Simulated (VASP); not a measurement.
Wanted: the native input for a VASP 6.6.1 run.

- Task: md scan
- Functional: PBE
- Potentials or basis: VASP PAW PBE potentials, release 64 (Ti)
- Cutoff: 200 eV
- k mesh: 13 × 13 × 10
- Occupations: methfessel-paxton, width 0.1 eV
- Spin: no spin polarisation
- Mode name: transverse mode at X
- Step ang: 0.04
- Start ang: -0.16
- Mode mass amu: 23.9335
- Ladder: scan
- Ladder role: point
- Ladder axis: SIGMA
- Ladder value: 0.1
- Further INCAR settings: ALGO = Normal; EDIFF = 0.001; ISYM = 0; IBRION = 0; POTIM = 1; NSW = 9

The structure of Ti lies in POSCAR:

```
Ti
1.0
    2.0300000000      2.0300000000      0.0000000000
   -2.0300000000      2.0300000000      0.0000000000
    0.0000000000      0.0000000000      4.0600000000
Ti
2
Direct
   -0.0197044335      0.0197044335      0.0000000000
    0.5197044335      0.4802955665      0.5000000000

    0.0200000000   0.0000000000   0.0000000000
   -0.0200000000   0.0000000000   0.0000000000
```

This isn't the form of Ti at room conditions, which is hcp.

These files were run (other wordings do the same):

INCAR

```
ALGO = Normal
EDIFF = 0.001
ENCUT = 200
GGA = PE
IBRION = 0
ISMEAR = 1
ISYM = 0
KPAR = 2
LASPH = T
LCHARG = F
LREAL = F
LWAVE = F
NELMIN = 4
NSW = 9
POTIM = 1
PREC = Accurate
SIGMA = 0.1
SMASS = -2
```

KPOINTS

```
Automatic mesh
0
Gamma
  13 13 10
  0 0 0
```

Potentials or basis: VASP PAW PBE potentials, release 64 (Ti).

Command:

```sh
$ cat potpaw_PBE.64/Ti/POTCAR > POTCAR
$ mpirun -np 2 vasp_std > vasp.out
```

Run time: 57 s on 2 MPI ranks on Intel(R) Xeon(R) Platinum 8259CL CPU @ 2.50GHz (Skylake/Cascade Lake), with other jobs on the host, peak memory 0.21 GiB a rank.
